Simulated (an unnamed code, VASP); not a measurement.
# MnS: VASP beside the unnamed code

Wanted: the spread between two codes on one cell, functional and k mesh. The start cell is built, not measured: As first built, before any earlier steps moved the atoms (in the runner's words): it takes the MnSe structure with some of its atoms replaced by other elements, volume scaled by an estimate. The cell is taken from a series of VASP runs on this material, whose earlier steps may have relaxed, scaled or displaced it; both programs get it as it stands.

Method: plane waves, with VASP 6.6.1 beside it; relaxation of cell and atoms at PBE, in the unnamed code.

## (1) The structure

It takes space group Fm-3m (No. 225, cubic). The conventional cell has a = 5.109 Å, b = 5.109 Å, c = 5.109 Å, α = 90.00°, β = 90.00°, γ = 90.00°. Nearest to Mn lie 6 S at 2.55 Å. Nearest to S lie 6 Mn at 2.55 Å. As first built, before any earlier steps moved the atoms (in the runner's words): sites of the MnSe structure (space group 225) filled with other elements, volume scaled by an estimate. Farther neighbours and most contacts between anions are not listed.

As a file:

```
Mn S
1.0
     0.00000    2.55446    2.55446
     2.55446    0.00000    2.55446
     2.55446    2.55446    0.00000
Mn S
1 1
Direct
  0.00000 0.00000 0.00000
  0.50000 0.50000 0.50000
```

## (2) VASP: relaxation of cell and atoms, PBE

The relaxed volume is the usual yardstick between codes: its relative difference is about their pressure difference at one cell divided by the bulk modulus.

Lines of VASP's logs that name or quote its potential files are left out.

INCAR

```
SYSTEM = MnS
PREC = Accurate
ENCUT = 400
EDIFF = 1E-06
NELM = 100
ISMEAR = -1
SIGMA = 0.05
LREAL = .FALSE.
ALGO = Normal
GGA = PE
NBANDS = 16
ISPIN = 2
MAGMOM = 4 0
LMAXMIX = 4
LORBIT = 11
LWAVE = .FALSE.
LCHARG = .FALSE.
KPAR = 4
IBRION = 2
NSW = 60
ISIF = 3
EDIFFG = -0.01
```

POSCAR

```
MnS
1.0
    0.0000000000      2.5544641168      2.5544641168
    2.5544641168      0.0000000000      2.5544641168
    2.5544641168      2.5544641168      0.0000000000
Mn S
1 1
Direct
    0.0000000000      0.0000000000      0.0000000000
    0.5000000000      0.5000000000      0.5000000000
```

KPOINTS

```
Automatic mesh
0
Gamma
8 8 8
0 0 0
```

The projector-augmented-wave data sets are Mn_pv and S (PBE family, release 64).

The run is started by

```
mpirun -np 4 vasp_std
```

Numbers of over 12 decimals in the logs are rounded to 6 here.

Output:

```text
[banner, memory and clock lines left out]
running    4 mpi-ranks, on    1 nodes
 distrk:  each k-point on    1 cores,    4 groups
 distr:  one band on    1 cores,    1 groups

 POSCAR found type information on POSCAR MnS
 POSCAR found :  2 types and       2 ions
 LDA part: xc-table for (Slater+PW92), standard interpolation
 POSCAR, INCAR and KPOINTS ok, starting setup
 FFT: planning ... GRIDC
 FFT: planning ... GRID_SOFT
 FFT: planning ... GRID
 WAVECAR not read
 entering main loop
       N       E                     dE             d eps       ncg     rms          rms(c)
DAV:   1     0.124023687125E+03    0.12402E+03   -0.93742E+03  1880   0.103E+03
DAV:   2    -0.100645507509E+02   -0.13409E+03   -0.12743E+03  2168   0.297E+02
DAV:   3    -0.151669611044E+02   -0.51024E+01   -0.50713E+01  2216   0.651E+01
DAV:   4    -0.152247854661E+02   -0.57824E-01   -0.57818E-01  2248   0.714E+00
DAV:   5    -0.152259387354E+02   -0.11533E-02   -0.11533E-02  2176   0.102E+00    0.120E+01
DAV:   6    -0.141778249387E+02    0.10481E+01   -0.80929E+00  1920   0.354E+01    0.111E+01
DAV:   7    -0.140870837248E+02    0.90741E-01   -0.10245E+00  1872   0.153E+01    0.636E+00
DAV:   8    -0.140937049700E+02   -0.66212E-02   -0.40968E-02  2064   0.189E+00    0.361E+00
DAV:   9    -0.140855402764E+02    0.81647E-02   -0.23122E-02  2088   0.161E+00    0.656E-01
DAV:  10    -0.140887712723E+02   -0.32310E-02   -0.43904E-03  2008   0.686E-01    0.166E-01
DAV:  11    -0.140887008317E+02    0.70441E-04   -0.72231E-04  2072   0.200E-01    0.105E-01
DAV:  12    -0.140887381756E+02   -0.37344E-04   -0.12179E-04  1984   0.985E-02    0.728E-02
DAV:  13    -0.140887388949E+02   -0.71937E-06   -0.13086E-05  2048   0.463E-02    0.563E-02
DAV:  14    -0.140887495928E+02   -0.10698E-04   -0.98800E-06  1944   0.354E-02    0.102E-02
DAV:  15    -0.140887503496E+02   -0.75683E-06   -0.80304E-07  1448   0.731E-03
   1 F= -.14088750E+02 E0= -.14085247E+02  d E =-.140888E+02  mag=     4.5963
 curvature:   0.00 expect dE= 0.000E+00 dE for cont linesearch  0.000E+00
 trial: gam= 0.00000 g(F)=  0.770E-60 g(S)=  0.358E-04 ort = 0.000E+00 (trialstep = 0.100E+01)
 search vector abs. value=  0.358E-04
 bond charge predicted
       N       E                     dE             d eps       ncg     rms          rms(c)
DAV:   1    -0.140894696275E+02   -0.72003E-03   -0.10811E-02  1856   0.147E+00    0.268E-01
DAV:   2    -0.140888213424E+02    0.64829E-03   -0.25984E-03  1856   0.814E-01    0.242E-01
DAV:   3    -0.140887860735E+02    0.35269E-04   -0.11827E-04  1952   0.154E-01    0.575E-02
DAV:   4    -0.140887745532E+02    0.11520E-04   -0.51188E-05  2000   0.427E-02    0.306E-02
DAV:   5    -0.140887719867E+02    0.25665E-05   -0.74333E-06  2064   0.322E-02    0.197E-02
DAV:   6    -0.140887711939E+02    0.79279E-06   -0.89048E-07  1448   0.858E-03
   2 F= -.14088771E+02 E0= -.14085327E+02  d E =-.208443E-04  mag=     4.6004
 trial-energy change:   -0.000021  1 .order   -0.000017   -0.000036    0.000002
 step:   0.9457(harm=  0.9457)  dis= 0.00000  next Energy=   -14.088767 (dE=-0.169E-04)
 reached required accuracy - stopping structural energy minimisation
```

Hardware: 4 MPI ranks of Intel Xeon 6975P-C (Granite Rapids), shared host.

OUTCAR, selected parts (step 2):

```text
ion  position               nearest neighbor table
   1  0.000  0.000  0.000-   2 2.55   2 2.55   2 2.55   2 2.55   2 2.55   2 2.55
   2  0.500  0.500  0.500-   1 2.55   1 2.55   1 2.55   1 2.55   1 2.55   1 2.55

  LATTYP: Found a face centered cubic cell.
 ALAT       =     5.1089282336

 Subroutine GETGRP returns: Found 48 space group operations
 (whereof 48 operations were pure point group operations)

The static configuration has the point symmetry O_h .

 Found     29 irreducible k-points:

   k-points           NKPTS =     29   k-points in BZ     NKDIM =     29   number of bands    NBANDS=     16

   dimension x,y,z NGX =    24 NGY =   24 NGZ =   24
   dimension x,y,z NGXF=    48 NGYF=   48 NGZF=   48

   ENCUT  =  400.0 eV  29.40 Ry    5.42 a.u.   5.89  5.89  5.89*2*pi/ulx,y,z

   NELECT =      19.0000    total number of electrons

 k-points in reciprocal lattice and weights: Automatic mesh
   0.00000000  0.00000000  0.00000000       0.002
   0.12500000  0.00000000  0.00000000       0.016
   0.25000000  0.00000000  0.00000000       0.016
   0.37500000  0.00000000  0.00000000       0.016
   0.50000000  0.00000000  0.00000000       0.008
   0.12500000  0.12500000  0.00000000       0.012
   0.25000000  0.12500000  0.00000000       0.047
   0.37500000  0.12500000  0.00000000       0.047
   0.50000000  0.12500000  0.00000000       0.047
[...]
-0.37500000  0.50000000  0.12500000       0.023
  -0.25000000  0.50000000  0.25000000       0.012

 average (electrostatic) potential at core
       1 -67.9164       2 -84.8282

 E-fermi :   7.2680

 spin component 1
 k-point     1 :       0.0000    0.0000    0.0000
  band No.  band energies     occupation
    ...
      8       3.9801      1.00000
      9       3.9801      1.00000
     10       5.3403      1.00000
     11       5.3403      1.00000
     12       5.3403      1.00000
     13       9.4276      0.00000
     14      15.9983      0.00000
     15      15.9983      0.00000
     16      15.9983      0.00000

 k-point     2 :       0.1250    0.0000    0.0000
  band No.  band energies     occupation
    ...
      8       3.9744      1.00000
      9       3.9744      1.00000
     10       4.8449      1.00000
     11       5.9086      1.00000
     12       5.9086      1.00000
     13      10.3449      0.00000
     14      14.8703      0.00000
     15      15.8704      0.00000
     16      15.8704      0.00000

 k-point     3 :       0.2500    0.0000    0.0000
  band No.  band energies     occupation
    ...
      8       4.1711      1.00000
      9       4.1711      1.00000
     10       4.6917      1.00000
     11       6.8094      0.99990
     12       6.8094      0.99990
     13      11.1203      0.00000
     14      14.4989      0.00000
     15      14.5945      0.00000
     16      14.5945      0.00000

 k-point     4 :       0.3750    0.0000    0.0000
  band No.  band energies     occupation
    ...
      6       2.3717      1.00000
      7       2.3717      1.00000
      8       4.3826      1.00000
      9       4.3826      1.00000
     10       4.8024      1.00000
     11       7.5631      0.00272
     12       7.5631      0.00272
     13      10.5147      0.00000
     14      13.2558      0.00000
     15      13.2558      0.00000
    ...

 k-point     5 :       0.5000    0.0000    0.0000
  band No.  band energies     occupation
    ...
      6       2.2146      1.00000
      7       2.2146      1.00000
      8       4.4748      1.00000
      9       4.4749      1.00000
     10       4.8800      1.00000
     11       7.8819      0.00000
     12       7.8819      0.00000
     13      10.1385      0.00000
     14      12.7125      0.00000
     15      12.7126      0.00000
    ...

 k-point     6 :       0.1250    0.1250    0.0000
  band No.  band energies     occupation
    ...
      8       3.7905      1.00000
      9       4.0211      1.00000
     10       5.4283      1.00000
     11       5.4283      1.00000
     12       5.6340      1.00000
     13      10.7831      0.00000
     14      14.8243      0.00000
     15      15.5816      0.00000
     16      15.9046      0.00000

  Total       -0.0012781     -0.0012781     -0.0012781      0.0000000      0.0000000     -0.0000000
  in kB       -0.0613264     -0.0613264     -0.0613264      0.0000000      0.0000000     -0.0000000
  external PRESSURE =      -0.0613264 kB  Pullay stress =       0.0000000 kB

  energy-cutoff  :      400.00
  volume of cell :       33.39
      direct lattice vectors                 reciprocal lattice vectors
    -0.000000000  2.555835332  2.555835332    -0.195630757  0.195630757  0.195630757
     2.555835332  0.000000000  2.555835332     0.195630757 -0.195630757  0.195630757
     2.555835332  2.555835332 -0.000000000     0.195630757  0.195630757 -0.195630757

 POSITION                                       TOTAL-FORCE (eV/Angst)
 -----------------------------------------------------------------------------------
     -0.00000      2.55584      2.55584         0.000000     -0.000000     -0.000000
      2.55584      2.55584      2.55584         0.000000      0.000000      0.000000
 -----------------------------------------------------------------------------------
    total drift:                               -0.000000     -0.000000      0.000000

  FREE ENERGIE OF THE ION-ELECTRON SYSTEM (eV)
  ---------------------------------------------------
  free  energy   TOTEN  =       -14.0887711939 eV

  energy  without entropy=      -14.0818822605  energy(sigma->0) =      -14.08532673

 reached required accuracy - stopping structural energy minimisation

 total charge
# of ion       s       p       d       tot
------------------------------------------
    1        0.225   6.181   4.953  11.359
    2        1.328   2.412   0.000   3.740
--------------------------------------------------
tot          1.553   8.593   4.953  15.099

 magnetization (x)
# of ion       s       p       d       tot
------------------------------------------
    1        0.053   0.042   4.075   4.170
    2        0.028   0.070   0.000   0.098
--------------------------------------------------
tot          0.081   0.112   4.075   4.269

[... 6 further parts left out ...]
```

CONTCAR:

```
MnS
   1.00000000000000
    -0.0000000000000000    2.5558353322084986    2.5558353322084986
     2.5558353322084986    0.0000000000000000    2.5558353322084986
     2.5558353322084986    2.5558353322084986   -0.0000000000000000
  Mn              S
     1     1
Direct
     1.0000000000000000    0.0000000000000000    0.0000000000000000
     0.5000000000000000    0.5000000000000000    0.5000000000000000
```

The cell holds one magnetic atom, so no antiferromagnetic order fits into it. Experiment finds antiferromagnetic order in this phase (below 150 K, arxiv:1108.4537), so this ferromagnetic run describes another state. The run keeps the 48 symmetry operations of its start, so it cannot find a distortion of lower symmetry.

(Part 1 of 2 ends here.)

[Lines on the potential files, build, host, timing and source positions are cut from VASP's logs without a mark.]

[Logs are printed without paths, hosts, clocks, repeated set-up lines and the standing remarks that a program may print on its own settings, such as how far it seeks lower states.]

[Hosts, paths, dates, database ids (printed as entryN), source tags and the programs' standing remarks are cut or masked in the printed files.]
